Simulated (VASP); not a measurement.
# TiRe (P4/mmm) in VASP: a series of runs, part 2 of 2

VASP 6.6.1. Earlier steps stand in the parts before.

**3. Electric field gradients, PBEsol (equal xx and yy strain of -1 %)**

Input file INCAR:

```
PREC = Accurate
ENCUT = 520
EDIFF = 1E-8
ISMEAR = -1
SIGMA = 0.05
LREAL = False
LASPH = True
NELM = 60
ALGO = Normal
ISIF = 2
LWAVE = False
LCHARG = False
GGA = PS
LEFG = True
NBANDS = 16
```

Input file KPOINTS:

```
regular mesh
0
Gamma
  13 13 13
```

Input file POSCAR:

```
TiRe
1.0
    3.0868200000      0.0000000000      0.0000000000
    0.0000000000      3.0868200000      0.0000000000
    0.0000000000      0.0000000000      3.1180000000
Ti Re
1 1
Direct
    0.5000000000      0.5000000000      0.5000000000
    0.0000000000      0.0000000000      0.0000000000
```

Potentials or basis: VASP PAW PBE potentials, release 64 (Ti_sv, Re).

Started as:

```console
cat potpaw_PBE.64/Ti_sv/POTCAR potpaw_PBE.64/Re/POTCAR > POTCAR
mpirun -np 1 vasp_std > vasp.out
```

OUTCAR:

```text
PREC = Accurate
   ENCUT = 520
   EDIFF = 1E-8
   ISMEAR = -1
   LREAL = False
   LASPH = True
   NELM = 60
   ISIF = 2
   GGA = PS

 ion  position               nearest neighbor table
   1  0.500  0.500  0.500-   2 2.68   2 2.68   2 2.68   2 2.68   2 2.68   2 2.68   2 2.68   2 2.68

   2  0.000  0.000  0.000-   1 2.68   1 2.68   1 2.68   1 2.68   1 2.68   1 2.68   1 2.68   1 2.68

  LATTYP: Found a simple tetragonal cell.
 ALAT       =     3.0868200000
 C/A-ratio  =     1.0101010101

  Lattice vectors:

[... 669 lines left out ...]
  FREE ENERGIE OF THE ION-ELECTRON SYSTEM (eV)
  ---------------------------------------------------
  free  energy   TOTEN  =       -22.5185540819 eV

  energy  without entropy=      -22.5070670470  energy(sigma->0) =      -22.51281056

 Electric field gradients (V/A^2)
---------------------------------------------------------------------
 ion       V_xx      V_yy      V_zz      V_xy      V_xz      V_yz
---------------------------------------------------------------------
   1      -0.190    -0.190     0.380     0.000     0.000    -0.000
   2      -5.208    -5.208    10.417    -0.000     0.000     0.000
---------------------------------------------------------------------

 Electric field gradients after diagonalization (V/A^2)
 (convention: |V_zz| > |V_xx| > |V_yy|)
----------------------------------------------------------------------
 ion       V_xx      V_yy      V_zz     asymmetry (V_yy - V_xx)/ V_zz
----------------------------------------------------------------------
   1      -0.190    -0.190     0.380       0.000
   2      -5.208    -5.208    10.417       0.000
----------------------------------------------------------------------

           NMR quadrupolar parameters

 Cq : quadrupolar parameter    Cq=e*Q*V_zz/h
 eta: asymmetry parameters     (V_yy - V_xx)/ V_zz
 Q  : nuclear electric quadrupole moment in mb (millibarn)
----------------------------------------------------------------------
 ion       Cq(MHz)       eta       Q (mb)
----------------------------------------------------------------------
   1       0.001       0.000       1.000
   2       0.025       0.000       1.000
----------------------------------------------------------------------
```

OSZICAR:

```text
N       E                     dE             d eps       ncg     rms          rms(c)
DAV:   1     0.124438550880E+03    0.12444E+03   -0.10003E+04  9424   0.148E+03
DAV:   2    -0.147029875918E+02   -0.13914E+03   -0.13473E+03 10032   0.527E+02
DAV:   3    -0.234903669782E+02   -0.87874E+01   -0.86968E+01  9736   0.870E+01
DAV:   4    -0.243794288037E+02   -0.88906E+00   -0.88135E+00  8896   0.175E+01
DAV:   5    -0.244543882173E+02   -0.74959E-01   -0.74932E-01  9688   0.553E+00    0.284E+01
DAV:   6    -0.231197318102E+02    0.13347E+01   -0.79476E+00 10376   0.313E+01    0.149E+01
DAV:   7    -0.228957751757E+02    0.22396E+00   -0.55352E+00 11600   0.353E+01    0.485E+00
DAV:   8    -0.225189378844E+02    0.37684E+00   -0.13900E+00 10896   0.136E+01    0.139E+00
DAV:   9    -0.225191924499E+02   -0.25457E-03   -0.58264E-02  9544   0.318E+00    0.781E-01
DAV:  10    -0.225184873493E+02    0.70510E-03   -0.70635E-03 10296   0.108E+00    0.102E-01
DAV:  11    -0.225186888334E+02   -0.20148E-03   -0.71630E-04  9160   0.295E-01    0.929E-02
DAV:  12    -0.225428903130E+02   -0.24201E-01   -0.18189E-01 10296   0.188E-01    0.126E-02
DAV:  13    -0.225185538260E+02    0.24336E-01   -0.39145E-01  8456   0.931E-02    0.890E-03
DAV:  14    -0.225185539792E+02   -0.15321E-06   -0.58104E-07 10224   0.130E-02    0.435E-03
DAV:  15    -0.225185540762E+02   -0.96965E-07   -0.33045E-07  9624   0.724E-03    0.111E-03
DAV:  16    -0.225185540819E+02   -0.57642E-08   -0.10204E-08  4600   0.169E-03
   1 F= -.22518554E+02 E0= -.22512811E+02  d E =-.114870E-01
```

stdout:

```text
POSCAR found type information on POSCAR TiRe
 POSCAR found :  2 types and       2 ions
 scaLAPACK will be used
 -----------------------------------------------------------------------------
|                                                                             |
|                                                                             |
|     You enforced a specific xc type in the INCAR file but a different       |
|     I HOPE YOU KNOW WHAT YOU ARE DOING!                                     |
|                                                                             |
 -----------------------------------------------------------------------------

 LDA part: xc-table for (Slater+PW92), standard interpolation
 POSCAR, INCAR and KPOINTS ok, starting setup
 FFT: planning ... GRIDC
 FFT: planning ... GRID_SOFT
 FFT: planning ... GRID
 WAVECAR not read
 entering main loop
ion   1

ion   2
```

It took 2.2 min on 1 thread of AMD EPYC 7R13, shared host; peak memory 0.22 GiB.

What came out:

```
Free energy                             : -22.5186 eV
Pressure                                : -3.4 GPa
Band gap on the k mesh                  : zero (an odd number of electrons rules out a gap without spin polarisation)
Largest electric field gradient by atom : Ti +0.4; Re +10.4 V/Å²
```

Electric field gradients, principal values (V/Å²):
```csv
atom,least,middle,greatest (by size)
1 Ti,-0.190,-0.190,0.380
2 Re,-5.208,-5.208,10.417
```

Caveat: the cell differs from its parent crystal (equal xx and yy strain of -1 %); the cell stands under tension; without QUAD_EFG the Cq values of the log hold for a quadrupole moment of 1 mb, not for the nuclei; the PAW data sets were made with another functional, which shifts forces and pressure a little; spin-orbit coupling is left out, which moves the levels of the heavy elements.

**4. Electric field gradients, PBEsol (equal xx and yy strain of -1 %)**

Input file INCAR:

```
SYSTEM = TiRe
ALGO = Normal
EDIFF = 1E-8
ENCUT = 520
GGA = PS
ISIF = 2
ISMEAR = -1
LASPH = .TRUE.
LCHARG = .FALSE.
LEFG = .TRUE.
LREAL = .FALSE.
LWAVE = .FALSE.
NBANDS = 16
NELM = 80
PREC = Accurate
SIGMA = 0.05
```

Input file KPOINTS:

```
k-points
0
G
  13 13 13
  0 0 0
```

POSCAR is that of step 3.

Potentials or basis: VASP PAW PBE potentials, release 64 (Ti_sv, Re).

Started as:

```console
cat potpaw_PBE.64/Ti_sv/POTCAR potpaw_PBE.64/Re/POTCAR > POTCAR
mpirun -np 1 vasp_std > vasp.out
```

OUTCAR:

```text
SYSTEM = TiRe
   EDIFF = 1E-8
   ENCUT = 520
   GGA = PS
   ISIF = 2
   ISMEAR = -1
   LASPH = .TRUE.
   LREAL = .FALSE.
   NELM = 80
   PREC = Accurate

 ion  position               nearest neighbor table
   1  0.500  0.500  0.500-   2 2.68   2 2.68   2 2.68   2 2.68   2 2.68   2 2.68   2 2.68   2 2.68

   2  0.000  0.000  0.000-   1 2.68   1 2.68   1 2.68   1 2.68   1 2.68   1 2.68   1 2.68   1 2.68

  LATTYP: Found a simple tetragonal cell.
 ALAT       =     3.0868200000
 C/A-ratio  =     1.0101010101

  Lattice vectors:

 A1 = (   3.0868200000,   0.0000000000,   0.0000000000)
 A2 = (   0.0000000000,   3.0868200000,   0.0000000000)
 A3 = (   0.0000000000,   0.0000000000,   3.1180000000)

Analysis of symmetry for initial positions (statically):
=====================================================================
 Subroutine PRICEL returns:
 Original cell was already a primitive cell.

 Routine SETGRP: Setting up the symmetry group for a
 simple tetragonal supercell.
[... 646 lines left out ...]
      direct lattice vectors                 reciprocal lattice vectors
     3.086820000  0.000000000  0.000000000     0.323957989  0.000000000  0.000000000
     0.000000000  3.086820000  0.000000000     0.000000000  0.323957989  0.000000000
     0.000000000  0.000000000  3.118000000     0.000000000  0.000000000  0.320718409

 POSITION                                       TOTAL-FORCE (eV/Angst)
 -----------------------------------------------------------------------------------
      1.54341      1.54341      1.55900         0.000000      0.000000      0.000000
      0.00000      0.00000      0.00000         0.000000      0.000000      0.000000
 -----------------------------------------------------------------------------------
    total drift:                                0.000000      0.000000     -0.000000

  FREE ENERGIE OF THE ION-ELECTRON SYSTEM (eV)
  ---------------------------------------------------
  free  energy   TOTEN  =       -22.5185540819 eV

  energy  without entropy=      -22.5070670470  energy(sigma->0) =      -22.51281056

 Electric field gradients (V/A^2)
---------------------------------------------------------------------
 ion       V_xx      V_yy      V_zz      V_xy      V_xz      V_yz
---------------------------------------------------------------------
   1      -0.190    -0.190     0.380     0.000     0.000    -0.000
   2      -5.208    -5.208    10.417    -0.000     0.000     0.000
---------------------------------------------------------------------

 Electric field gradients after diagonalization (V/A^2)
 (convention: |V_zz| > |V_xx| > |V_yy|)
----------------------------------------------------------------------
 ion       V_xx      V_yy      V_zz     asymmetry (V_yy - V_xx)/ V_zz
----------------------------------------------------------------------
   1      -0.190    -0.190     0.380       0.000
   2      -5.208    -5.208    10.417       0.000
----------------------------------------------------------------------

           NMR quadrupolar parameters

 Cq : quadrupolar parameter    Cq=e*Q*V_zz/h
 eta: asymmetry parameters     (V_yy - V_xx)/ V_zz
 Q  : nuclear electric quadrupole moment in mb (millibarn)
----------------------------------------------------------------------
 ion       Cq(MHz)       eta       Q (mb)
----------------------------------------------------------------------
   1       0.001       0.000       1.000
   2       0.025       0.000       1.000
----------------------------------------------------------------------
```

Run time: 1.9 min. Hardware: 1 thread of AMD EPYC 7R13, shared host; peak memory 0.22 GiB.

Results:

```
Free energy                             : -22.5186 eV
Pressure                                : -3.4 GPa
Band gap on the k mesh                  : zero (an odd number of electrons rules out a gap without spin polarisation)
Largest electric field gradient by atom : Ti +0.4; Re +10.4 V/Å²
```

Electric field gradients, principal values (V/Å²):
```csv
atom,least,middle,greatest (by size)
1 Ti,-0.190,-0.190,0.380
2 Re,-5.208,-5.208,10.417
```

Caveat: the cell differs from its parent crystal (equal xx and yy strain of -1 %); the cell stands under tension; without QUAD_EFG the Cq values of the log hold for a quadrupole moment of 1 mb, not for the nuclei; the PAW data sets were made with another functional, which shifts forces and pressure a little; spin-orbit coupling is left out, which moves the levels of the heavy elements.
